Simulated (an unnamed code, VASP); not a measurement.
# InF3 in two plane-wave programs, part 2 of 2

Wanted: the spread between two codes on one cell, functional and k mesh. The cell is taken from a series of runs on this material, whose earlier steps may have relaxed, scaled, displaced or heated it; both programs get it as it stands.

VASP 6.6.1 and the unnamed code.

So far: The structure; the unnamed code: single point, HSE06, spin-orbit coupling.

## (3) VASP: single point, HSE06, spin-orbit coupling

Level of this step: HSE06, spin-orbit coupling; plane waves and PAW (In_d, F) (VASP).

The same cell, functional and mesh now go to VASP, with its own data sets.

Lines of VASP's logs that name or quote its potential files are left out.

The run reads the wave functions of an earlier VASP run, which isn't shown here.

Input file INCAR:

```
SYSTEM = InF3
PREC = Accurate
ENCUT = 520
EDIFF = 1E-06
NELM = 100
ISMEAR = 0
SIGMA = 0.01
LREAL = .FALSE.
ALGO = Normal
LHFCALC = .TRUE.
AEXX = 0.25
GGA = PE
HFSCREEN = 0.208
LASPH = .TRUE.
LNONCOLLINEAR = .TRUE.
MAGMOM = 0 0 0 0 0 0 0 0 0 0 0 0 0 0 0 0 0 0 0 0 0 0 0 0
NBANDS = 84
GGA_COMPAT = .FALSE.
LSORBIT = .TRUE.
PRECFOCK = Fast
LORBIT = 11
LWAVE = .FALSE.
LCHARG = .FALSE.
KPAR = 8
NCORE = 2
ISIF = 2
```

Input file POSCAR:

```
InF3
1.0
    2.7051500000      1.5618190807      4.7925000000
   -2.7051500000      1.5618190807      4.7925000000
    0.0000000000     -3.1236381614      4.7925000000
In F
2 6
Direct
    0.0000000000      0.0000000000      0.0000000000
    0.5000000000      0.5000000000      0.5000000000
    0.8584000000      0.6416000000      0.2500000000
    0.2500000000      0.8584000000      0.6416000000
    0.6416000000      0.2500000000      0.8584000000
    0.1416000000      0.3584000000      0.7500000000
    0.7500000000      0.1416000000      0.3584000000
    0.3584000000      0.7500000000      0.1416000000
```

Input file KPOINTS:

```
Automatic mesh
0
Gamma
4 4 4
0 0 0
```

The projector-augmented-wave data sets are In_d and F (PBE family, release 64).

Run with:

```console
$ mpirun -np 16 vasp_ncl
```

Numbers of over 12 decimals in the logs are rounded to 6 here.

What it wrote:

```text
[banner, memory and clock lines left out]
running   16 mpi-ranks, on    1 nodes
 distrk:  each k-point on    2 cores,    8 groups
 distr:  one band on    2 cores,    1 groups

 POSCAR found type information on POSCAR InF
 POSCAR found :  2 types and       8 ions
 LDA part: xc-table for (Slater+PW92), standard interpolation
 found WAVECAR, reading the header
 POSCAR, INCAR and KPOINTS ok, starting setup
 FFT: planning ... GRIDC
 FFT: planning ... GRID_SOFT
 FFT: planning ... GRID
 reading WAVECAR
 the WAVECAR file was read successfully
 initial charge from wavefunction
 entering main loop
       N       E                     dE             d eps       ncg     rms          rms(c)
DAV:   1    -0.465738430417E+02   -0.46574E+02   -0.11538E+00  2588   0.933E+00    0.253E+00
DAV:   2    -0.465828575029E+02   -0.90145E-02   -0.14478E-01  2952   0.281E+00    0.552E+00
DAV:   3    -0.465768082524E+02    0.60493E-02   -0.22200E-02  3140   0.109E+00    0.400E+00
DAV:   4    -0.465761729892E+02    0.63526E-03   -0.22916E-03  2848   0.462E-01    0.244E+00
DAV:   5    -0.465757365143E+02    0.43647E-03   -0.33715E-04  3052   0.203E-01    0.146E+00
DAV:   6    -0.465756197333E+02    0.11678E-03   -0.93042E-05  2384   0.891E-02    0.885E-01
DAV:   7    -0.465755846325E+02    0.35101E-04   -0.16106E-05  3040   0.431E-02    0.545E-01
DAV:   8    -0.465755754752E+02    0.91573E-05   -0.72975E-06  2776   0.262E-02    0.330E-01
DAV:   9    -0.465755741395E+02    0.13358E-05   -0.21094E-06  2056   0.147E-02    0.198E-01
DAV:  10    -0.465755744960E+02   -0.35654E-06   -0.12679E-06  1696   0.105E-02
   1 F= -.46575574E+02 E0= -.46575574E+02  d E =-.981862E-62  mag=     0.0000    -0.0000     0.0000
```

From OUTCAR (step 3):

```text
ion  position               nearest neighbor table
   1  0.000  0.000  0.000-   5 2.05   8 2.05   7 2.05   4 2.05   3 2.05   6 2.05   2 3.94   2 3.94
                             2 3.94   2 3.94   2 3.94   2 3.94
   2  0.500  0.500  0.500-   4 2.05   7 2.05   5 2.05   8 2.05   3 2.05   6 2.05   1 3.94   1 3.94
                             1 3.94   1 3.94   1 3.94   1 3.94
   3  0.858  0.642  0.250-   1 2.05   2 2.05
   4  0.250  0.858  0.642-   2 2.05   1 2.05
   5  0.642  0.250  0.858-   1 2.05   2 2.05
   6  0.142  0.358  0.750-   1 2.05   2 2.05
   7  0.750  0.142  0.358-   2 2.05   1 2.05
   8  0.358  0.750  0.142-   1 2.05   2 2.05

  LATTYP: Found a trigonal (rhomboedric) cell.
 ALAT       =     5.7205918936
 COS(alpha) =     0.5527701667

 Subroutine GETGRP returns: Found 12 space group operations
 (whereof  6 operations were pure point group operations)

The static configuration has the point symmetry S_6 .
 The point group associated with its full space group is D_3d.

 Found     13 irreducible k-points:

   k-points           NKPTS =     13   k-points in BZ     NKDIM =     64   number of bands    NBANDS=     84

   dimension x,y,z NGX =    48 NGY =   48 NGZ =   48
   dimension x,y,z NGXF=    96 NGYF=   96 NGZF=   96

   ENCUT  =  520.0 eV  38.22 Ry    6.18 a.u.  10.64 10.64 10.64*2*pi/ulx,y,z

   NELECT =      68.0000    total number of electrons

 k-points in reciprocal lattice and weights: Automatic mesh
   0.00000000  0.00000000  0.00000000       0.016
   0.25000000 -0.00000000  0.00000000       0.094
   0.50000000 -0.00000000  0.00000000       0.047
   0.25000000  0.25000000  0.00000000       0.094
   0.50000000  0.25000000  0.00000000       0.188
  -0.25000000  0.25000000  0.00000000       0.094
   0.50000000  0.50000000  0.00000000       0.047
   0.25000000  0.25000000  0.25000000       0.031
   0.50000000  0.25000000  0.25000000       0.094
  -0.25000000  0.25000000  0.25000000       0.094
   0.50000000  0.50000000  0.25000000       0.094
  -0.25000000  0.50000000  0.25000000       0.094
   0.50000000  0.50000000  0.50000000       0.016

  exchange ACFDT corr.  =         0.00000000  see jH, gK, PRB 81, 115126

 average (electrostatic) potential at core
       1 -92.2415       2 -92.2415       3 -70.2607       4 -70.2607       5 -70.2607
       6 -70.2607       7 -70.2607       8 -70.2607

 E-fermi :  -2.7491

 k-point     1 :       0.0000    0.0000    0.0000
  band No.  band energies     occupation
    ...
     64      -3.1966      1.00000
     65      -2.8737      1.00000
     66      -2.8737      1.00000
     67      -2.8723      1.00000
     68      -2.8723      1.00000
     69       3.6770      0.00000
     70       3.6770      0.00000
     71      10.1616      0.00000
     72      10.1616      0.00000
     73      10.3352      0.00000
    ...

 k-point     2 :       0.2500   -0.0000    0.0000
  band No.  band energies     occupation
    ...
     64      -3.2385      1.00000
     65      -3.1633      1.00000
     66      -3.1633      1.00000
     67      -3.1042      1.00000
     68      -3.1042      1.00000
     69       4.5374      0.00000
     70       4.5374      0.00000
     71       8.6278      0.00000
     72       8.6278      0.00000
     73      10.4019      0.00000
    ...

 k-point     3 :       0.5000   -0.0000    0.0000
  band No.  band energies     occupation
    ...
     64      -3.4084      1.00000
     65      -3.2846      1.00000
     66      -3.2846      1.00000
     67      -3.2846      1.00000
     68      -3.2846      1.00000
     69       6.4678      0.00000
     70       6.4678      0.00000
     71       6.4678      0.00000
     72       6.4678      0.00000
     73      10.6226      0.00000
    ...

  Total        3.4697145      3.4697145      3.4291754      0.0000000     -0.0000000      0.0000000
  in kB       45.7581943     45.7581943     45.2235693      0.0000000     -0.0000000      0.0000000
  external PRESSURE =      45.5799859 kB  Pullay stress =       0.0000000 kB

  energy-cutoff  :      520.00
  volume of cell :      121.49
      direct lattice vectors                 reciprocal lattice vectors
     2.705150000  1.561819081  4.792500000     0.184832634  0.106713171  0.069553121
    -2.705150000  1.561819081  4.792500000    -0.184832634  0.106713171  0.069553121
     0.000000000 -3.123638161  4.792500000     0.000000000 -0.213426342  0.069553121

 POSITION                                       TOTAL-FORCE (eV/Angst)
 -----------------------------------------------------------------------------------
      0.00000      0.00000      0.00000         0.000000      0.000000      0.000000
      0.00000      0.00000      7.18875         0.000000      0.000000      0.000000
      0.58648      1.56182      8.38687         0.205302      0.000000      0.000000
     -1.64581     -0.27301      8.38687        -0.102651      0.177797      0.000000
      1.05934     -1.28881      8.38687        -0.102651     -0.177797      0.000000
     -0.58648     -1.56182      5.99063        -0.205302      0.000000     -0.000000
      1.64581      0.27301      5.99063         0.102651     -0.177797      0.000000
     -1.05934      1.28881      5.99063         0.102651      0.177797      0.000000
 -----------------------------------------------------------------------------------
    total drift:                               -0.000002      0.000003     -0.000006

  FREE ENERGIE OF THE ION-ELECTRON SYSTEM (eV)
  ---------------------------------------------------
  free  energy   TOTEN  =       -46.5755744960 eV

  energy  without entropy=      -46.5755744960  energy(sigma->0) =      -46.57557450

 Spin-Orbit-Coupling matrix elements
 Ion:    1  E_soc:     -0.0484888
 Ion:    2  E_soc:     -0.0484887
 Ion:    3  E_soc:     -0.0005191
 Ion:    4  E_soc:     -0.0005191
 Ion:    5  E_soc:     -0.0005191
 Ion:    6  E_soc:     -0.0005191
 Ion:    7  E_soc:     -0.0005191
 Ion:    8  E_soc:     -0.0005191

 total charge
# of ion       s       p       d       tot
------------------------------------------
    1        0.521   0.607  10.143  11.271
    2        0.521   0.607  10.143  11.271
    3        1.743   4.416   0.000   6.159
    4        1.743   4.416   0.000   6.159
    5        1.743   4.416   0.000   6.159
    6        1.743   4.416   0.000   6.159
    7        1.743   4.416   0.000   6.159
    8        1.743   4.416   0.000   6.159
--------------------------------------------------
tot         11.501  27.712  20.286  59.499

 magnetization (x)
# of ion       s       p       d       tot
------------------------------------------
    1        0.000  -0.000   0.000   0.000
    2       -0.000   0.000   0.000  -0.000
    3       -0.000   0.000   0.000   0.000
    4        0.000  -0.000   0.000  -0.000
    5        0.000  -0.000   0.000  -0.000
    6       -0.000   0.000   0.000   0.000
    7        0.000  -0.000   0.000  -0.000
    8        0.000  -0.000   0.000  -0.000
--------------------------------------------------
tot         -0.000  -0.000   0.000  -0.000

 magnetization (y)
# of ion       s       p       d       tot
------------------------------------------
    1        0.000  -0.000   0.000  -0.000
    2        0.000   0.000   0.000   0.000
    3        0.000   0.000   0.000   0.000
    4       -0.000   0.000   0.000   0.000
    5        0.000  -0.000   0.000  -0.000
    6       -0.000   0.000   0.000  -0.000
    7       -0.000   0.000   0.000   0.000
    8        0.000  -0.000   0.000  -0.000
--------------------------------------------------
tot         -0.000   0.000   0.000  -0.000

 magnetization (z)
# of ion       s       p       d       tot
------------------------------------------
    1       -0.000   0.000   0.000   0.000
    2        0.000  -0.000  -0.000  -0.000
    3        0.000   0.000   0.000   0.000
    4        0.000  -0.000   0.000  -0.000
    5        0.000   0.000   0.000   0.000
    6        0.000   0.000   0.000   0.000
    7        0.000  -0.000   0.000  -0.000
    8        0.000   0.000   0.000   0.000
--------------------------------------------------
tot          0.000  -0.000   0.000  -0.000

[... 3 further parts left out ...]
```

The run ends at a pressure of 4.56 GPa, with forces up to 0.21 eV/Å.

## (4) Side by side

Known differences besides the potentials themselves: spin-orbit coupling enters by fully relativistic files in the unnamed code and inside the spheres in VASP; exact exchange at q = 0 is treated differently, which shows on coarse meshes; VASP keeps PBE cores, the unnamed code makes them for the functional; fixed occupations in the unnamed code, narrow Gaussian smearing in VASP; the cutoff is 420 eV in the unnamed code and 520 eV in VASP; VASP takes a coarser grid for exact exchange (PRECFOCK = Fast). Total energies have different zeros and are not compared.

Both answers:

```
              quantity  unnamed  VASP  difference
gap on the k mesh (eV)   6.572  6.542      +0.030
```

A gap on the mesh is an upper bound, since the band edges may lie between its points.

## (5) Results

| Quantity | Value |
| --- | --- |
| difference in gap on the k mesh (single point, HSE06, spin-orbit coupling) | 0.030 eV |

In words: The difference in gap on the k mesh is 0.030 eV (single point, HSE06, spin-orbit coupling), within the 0.08 eV picked in this series as the mark of a large difference. Such differences can come from data sets, numerical settings and the points named under the comparisons, not from the functional's error against experiment.

[Lines on the potential files, build, host, timing and source positions are cut from VASP's logs without a mark.]

[Logs are printed without paths, hosts, clocks, repeated set-up lines and the standing remarks that a program may print on its own settings, such as how far it seeks lower states.]

[Hosts, paths, dates, database ids (printed as entryN), source tags and the programs' standing remarks are cut or masked in the printed files.]

[VASP runs that did not converge can be left out without a line of their own.]
